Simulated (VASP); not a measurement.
# CaBi3 (Pm-3m) in VASP: single point with PBEsol

Aim: the single point of CaBi3 with PBEsol.

Program: VASP 6.6.1. These are calculated values, not measurements. Logs are shortened: lines on timing, memory, paths and dates and some standing lists are left out, and cuts for length are marked.

## 1. Starting point

It takes space group Pm-3m (No. 221, cubic). The conventional cell has a = 4.972 Å, b = 4.972 Å, c = 4.972 Å, α = 90.00°, β = 90.00°, γ = 90.00°. Ca (site symmetry m-3m) is surrounded by 12 Bi at 3.52 Å. Bi (site symmetry 4/mmm) has 4 Ca at 3.52 Å and 8 Bi at 3.52 Å as nearest neighbours.

The cell comes from a database or a generator and needn't be the stable form of this composition.

## 2. Single point, PBEsol

INCAR reads:

```
  PREC = Accurate
  ENCUT = 520
  EDIFF = 1E-6
  ISMEAR = -1
  SIGMA = 0.1
  LREAL = False
  LASPH = True
  NELM = 100
  ALGO = Normal
  ISIF = 2
  LWAVE = False
  LCHARG = False
  GGA = PS
  NBANDS = 36
```

KPOINTS reads:

```
regular mesh
0
Gamma
  4 4 4
```

POSCAR reads:

```
CaBi3
1.0
    4.9720600000      0.0000000000      0.0000000000
    0.0000000000      4.9720600000      0.0000000000
    0.0000000000      0.0000000000      4.9720600000
Ca Bi
1 3
Direct
    0.5000000000      0.5000000000      0.5000000000
    0.5000000000      0.0000000000      0.0000000000
    0.0000000000      0.5000000000      0.0000000000
    0.0000000000      0.0000000000      0.5000000000
```

Potentials or basis: VASP PAW PBE potentials, release 64 (Ca_sv, Bi_d).

The run is started by

```bash
$ cat potpaw_PBE.64/Ca_sv/POTCAR potpaw_PBE.64/Bi_d/POTCAR > POTCAR
$ mpirun -np 1 vasp_std > vasp.out
```

OUTCAR:

```text
PREC = Accurate
   ENCUT = 520
   EDIFF = 1E-6
   ISMEAR = -1
   LREAL = False
   LASPH = True
   NELM = 100
   ISIF = 2
   GGA = PS

 ion  position               nearest neighbor table
   1  0.500  0.500  0.500-   2 3.52   3 3.52   4 3.52   2 3.52   3 3.52   2 3.52   4 3.52   2 3.52
                             3 3.52   4 3.52   3 3.52   4 3.52
   2  0.500  0.000  0.000-   1 3.52   3 3.52   4 3.52   1 3.52   4 3.52   1 3.52   3 3.52   1 3.52
                             3 3.52   4 3.52   4 3.52   3 3.52
   3  0.000  0.500  0.000-   1 3.52   2 3.52   4 3.52   1 3.52   4 3.52   2 3.52   4 3.52   4 3.52
                             1 3.52   2 3.52   1 3.52   2 3.52
   4  0.000  0.000  0.500-   1 3.52   2 3.52   3 3.52   2 3.52   3 3.52   1 3.52   3 3.52   3 3.52
                             1 3.52   2 3.52   2 3.52   1 3.52

  LATTYP: Found a simple cubic cell.
 ALAT       =     4.9720600000

  Lattice vectors:

 A1 = (   4.9720600000,   0.0000000000,   0.0000000000)
 A2 = (   0.0000000000,   4.9720600000,   0.0000000000)
 A3 = (   0.0000000000,   0.0000000000,   4.9720600000)

Analysis of symmetry for initial positions (statically):
=====================================================================
 Subroutine PRICEL returns:
 Original cell was already a primitive cell.

 Routine SETGRP: Setting up the symmetry group for a
 simple cubic supercell.

 Subroutine GETGRP returns: Found 48 space group operations
 (whereof 48 operations were pure point group operations)
 out of a pool of 48 trial point group operations.

The static configuration has the point symmetry O_h .

Analysis of symmetry for dynamics (positions and initial velocities):
=====================================================================
 Subroutine PRICEL returns:
 Original cell was already a primitive cell.

 Routine SETGRP: Setting up the symmetry group for a
 simple cubic supercell.

 Subroutine GETGRP returns: Found 48 space group operations
 (whereof 48 operations were pure point group operations)
 out of a pool of 48 trial point group operations.

The dynamic configuration has the point symmetry O_h .

 Subroutine INISYM returns: Found 48 space group operations
 (whereof 48 operations are pure point group operations),
 and found     1 'primitive' translations

----------------------------------------------------------------------------------------

                                     Primitive cell
[... 79 lines left out ...]
   NELM   =    100;   NELMIN=  2; NELMDL= -5     # of ELM steps
   EDIFF  = 0.1E-05   stopping-criterion for ELM
   LREAL  =      F    real-space projection
   EDIFFG = 0.1E-04   stopping-criterion for IOM
   NSW    =      0    number of steps for IOM
   IBRION =     -1    ionic relax: 0-MD 1-quasi-New 2-CG
   NFREE  =      0    steps in history (QN), initial steepest desc. (CG)
   ISIF   =      2    stress and relaxation
   ISYM   =      2    0-nonsym 1-usesym 2-fastsym
   POTIM  = 0.5000    time-step for ionic-motion
   TEBEG  =    0.0;   TEEND  =   0.0 temperature during run
   PSTRESS=    0.0 pullay stress
   NELECT =      55.0000    total number of electrons
   NUPDOWN=      -1.0000    fix difference up-down
   EMIN   =  10.00;   EMAX   =-10.00  energy-range for DOS
   EFERMI =   0.00;   METHOD = LEGACY
   ISMEAR =    -1;   SIGMA  =   0.10  broadening in eV -4-tet -1-fermi 0-gaus
   EFERMI_NEDOS =   21; number of points for ismear=-14 and -15
   IALGO  =     38    algorithm
   IMIX   =      4    mixing-type and parameters
     AMIX     =   0.40;   BMIX     =  1.00
     AMIX_MAG =   1.60;   BMIX_MAG =  1.00
  volume/ion in A,a.u.               =      30.73       207.37
  Fermi-wavevector in a.u.,A,eV,Ry     =   1.252159  2.366237 21.332593  1.567901
  Thomas-Fermi vector in A             =   2.386072
   LORBIT       =      0    0 simple, 1 ext, 2 COOP (PROOUT), +10 PAW based schemes
   GGA     = PS    functional components
   LHFCALC =     F    Hartree Fock is set to
   AEXX    =    0.0000 exact exchange contribution
   IVDW    =     0    specifies the selected vdW correction
   LEPSILON=     F    determine dielectric tensor
   LRPA    =     F    only Hartree local field effects (RPA)
 non-spin polarized calculation
  energy-cutoff  :      520.00
  volume of cell :      122.92
 maximum number of plane-waves:      3362
 NGX is ok and might be reduce to    40
   NGX = 19   NGY = 19   NGZ = 19

 number of electron      54.9999999 magnetization

 Free energy of the ion-electron system (eV)
  ---------------------------------------------------
  ext. energy  EPLUGINS =         0.00000000
  ---------------------------------------------------
  free energy    TOTEN  =       -16.90745541 eV

  energy without entropy =      -16.86546749  energy(sigma->0) =      -16.88646145

 E-fermi :   6.6363     XC(G=0): -10.0627

 val. band max:        6.3644275234   @ k =   0.2500   0.0000   0.0000
 cond. band min:       6.7061671306   @ k =   0.2500   0.2500   0.0000
 fundamental gap:      0.3417396071
 Fermi energy:         6.6363390160

 k-point     1 :       0.0000    0.0000    0.0000
  band No.  band energies     occupation
      1     -34.7378      2.00000
      2     -16.0645      2.00000
      3     -16.0645      2.00000
      4     -16.0645      2.00000
      5     -16.0642      2.00000
      6     -15.9448      2.00000
[... 379 lines left out ...]
     35      10.3844      0.00000
     36      10.3844      0.00000

------------------------ aborting loop because EDIFF is reached ----------------------------------------

  FORCE on cell =-STRESS in cart. coord.  units (eV):
  Direction    XX          YY          ZZ          XY          YZ          ZX
  --------------------------------------------------------------------------------------
  -------------------------------------------------------------------------------------
  Total       -1.3809378     -1.3809378     -1.3809378     -0.0000000     -0.0000000      0.0000000
  in kB      -18.0001293    -18.0001293    -18.0001293     -0.0000000     -0.0000000      0.0000000
  external PRESSURE =     -18.0001293 kB  Pullay stress =       0.0000000 kB

 VOLUME and BASIS-vectors are now :
 -----------------------------------------------------------------------------
  energy-cutoff  :      520.00
  volume of cell :      122.92
      direct lattice vectors                 reciprocal lattice vectors
     4.972060000  0.000000000  0.000000000     0.201123880  0.000000000  0.000000000
     0.000000000  4.972060000  0.000000000     0.000000000  0.201123880  0.000000000
     0.000000000  0.000000000  4.972060000     0.000000000  0.000000000  0.201123880

 POSITION                                       TOTAL-FORCE (eV/Angst)
 -----------------------------------------------------------------------------------
      2.48603      2.48603      2.48603         0.000000      0.000000      0.000000
      2.48603      0.00000      0.00000         0.000000      0.000000      0.000000
      0.00000      2.48603      0.00000         0.000000      0.000000      0.000000
      0.00000      0.00000      2.48603         0.000000      0.000000      0.000000
 -----------------------------------------------------------------------------------
    total drift:                               -0.000000      0.000000     -0.000000

  FREE ENERGIE OF THE ION-ELECTRON SYSTEM (eV)
  ---------------------------------------------------
  free  energy   TOTEN  =       -16.9074554103 eV

  energy  without entropy=      -16.8654674871  energy(sigma->0) =      -16.88646145
```

stdout:

```text
POSCAR found type information on POSCAR CaBi
 POSCAR found :  2 types and       4 ions
 scaLAPACK will be used
 -----------------------------------------------------------------------------
|                                                                             |
|                                                                             |
|     You enforced a specific xc type in the INCAR file but a different       |
|     I HOPE YOU KNOW WHAT YOU ARE DOING!                                     |
|                                                                             |
 -----------------------------------------------------------------------------

 LDA part: xc-table for (Slater+PW92), standard interpolation
 POSCAR, INCAR and KPOINTS ok, starting setup
 FFT: planning ... GRIDC
 FFT: planning ... GRID_SOFT
 FFT: planning ... GRID
 WAVECAR not read
 entering main loop
```

It took 40 s on 1 thread of Intel Xeon 6975P-C (Granite Rapids), shared host; peak memory 0.24 GiB.

Results:

- Free energy: -16.9075 eV
- Pressure: -1.8 GPa
- Band gap on the k mesh: none (metal or under the smearing width)

Caveat: the PAW data sets were made with another functional, which shifts forces and pressure a little; spin-orbit coupling is left out, which moves the levels of the heavy elements.
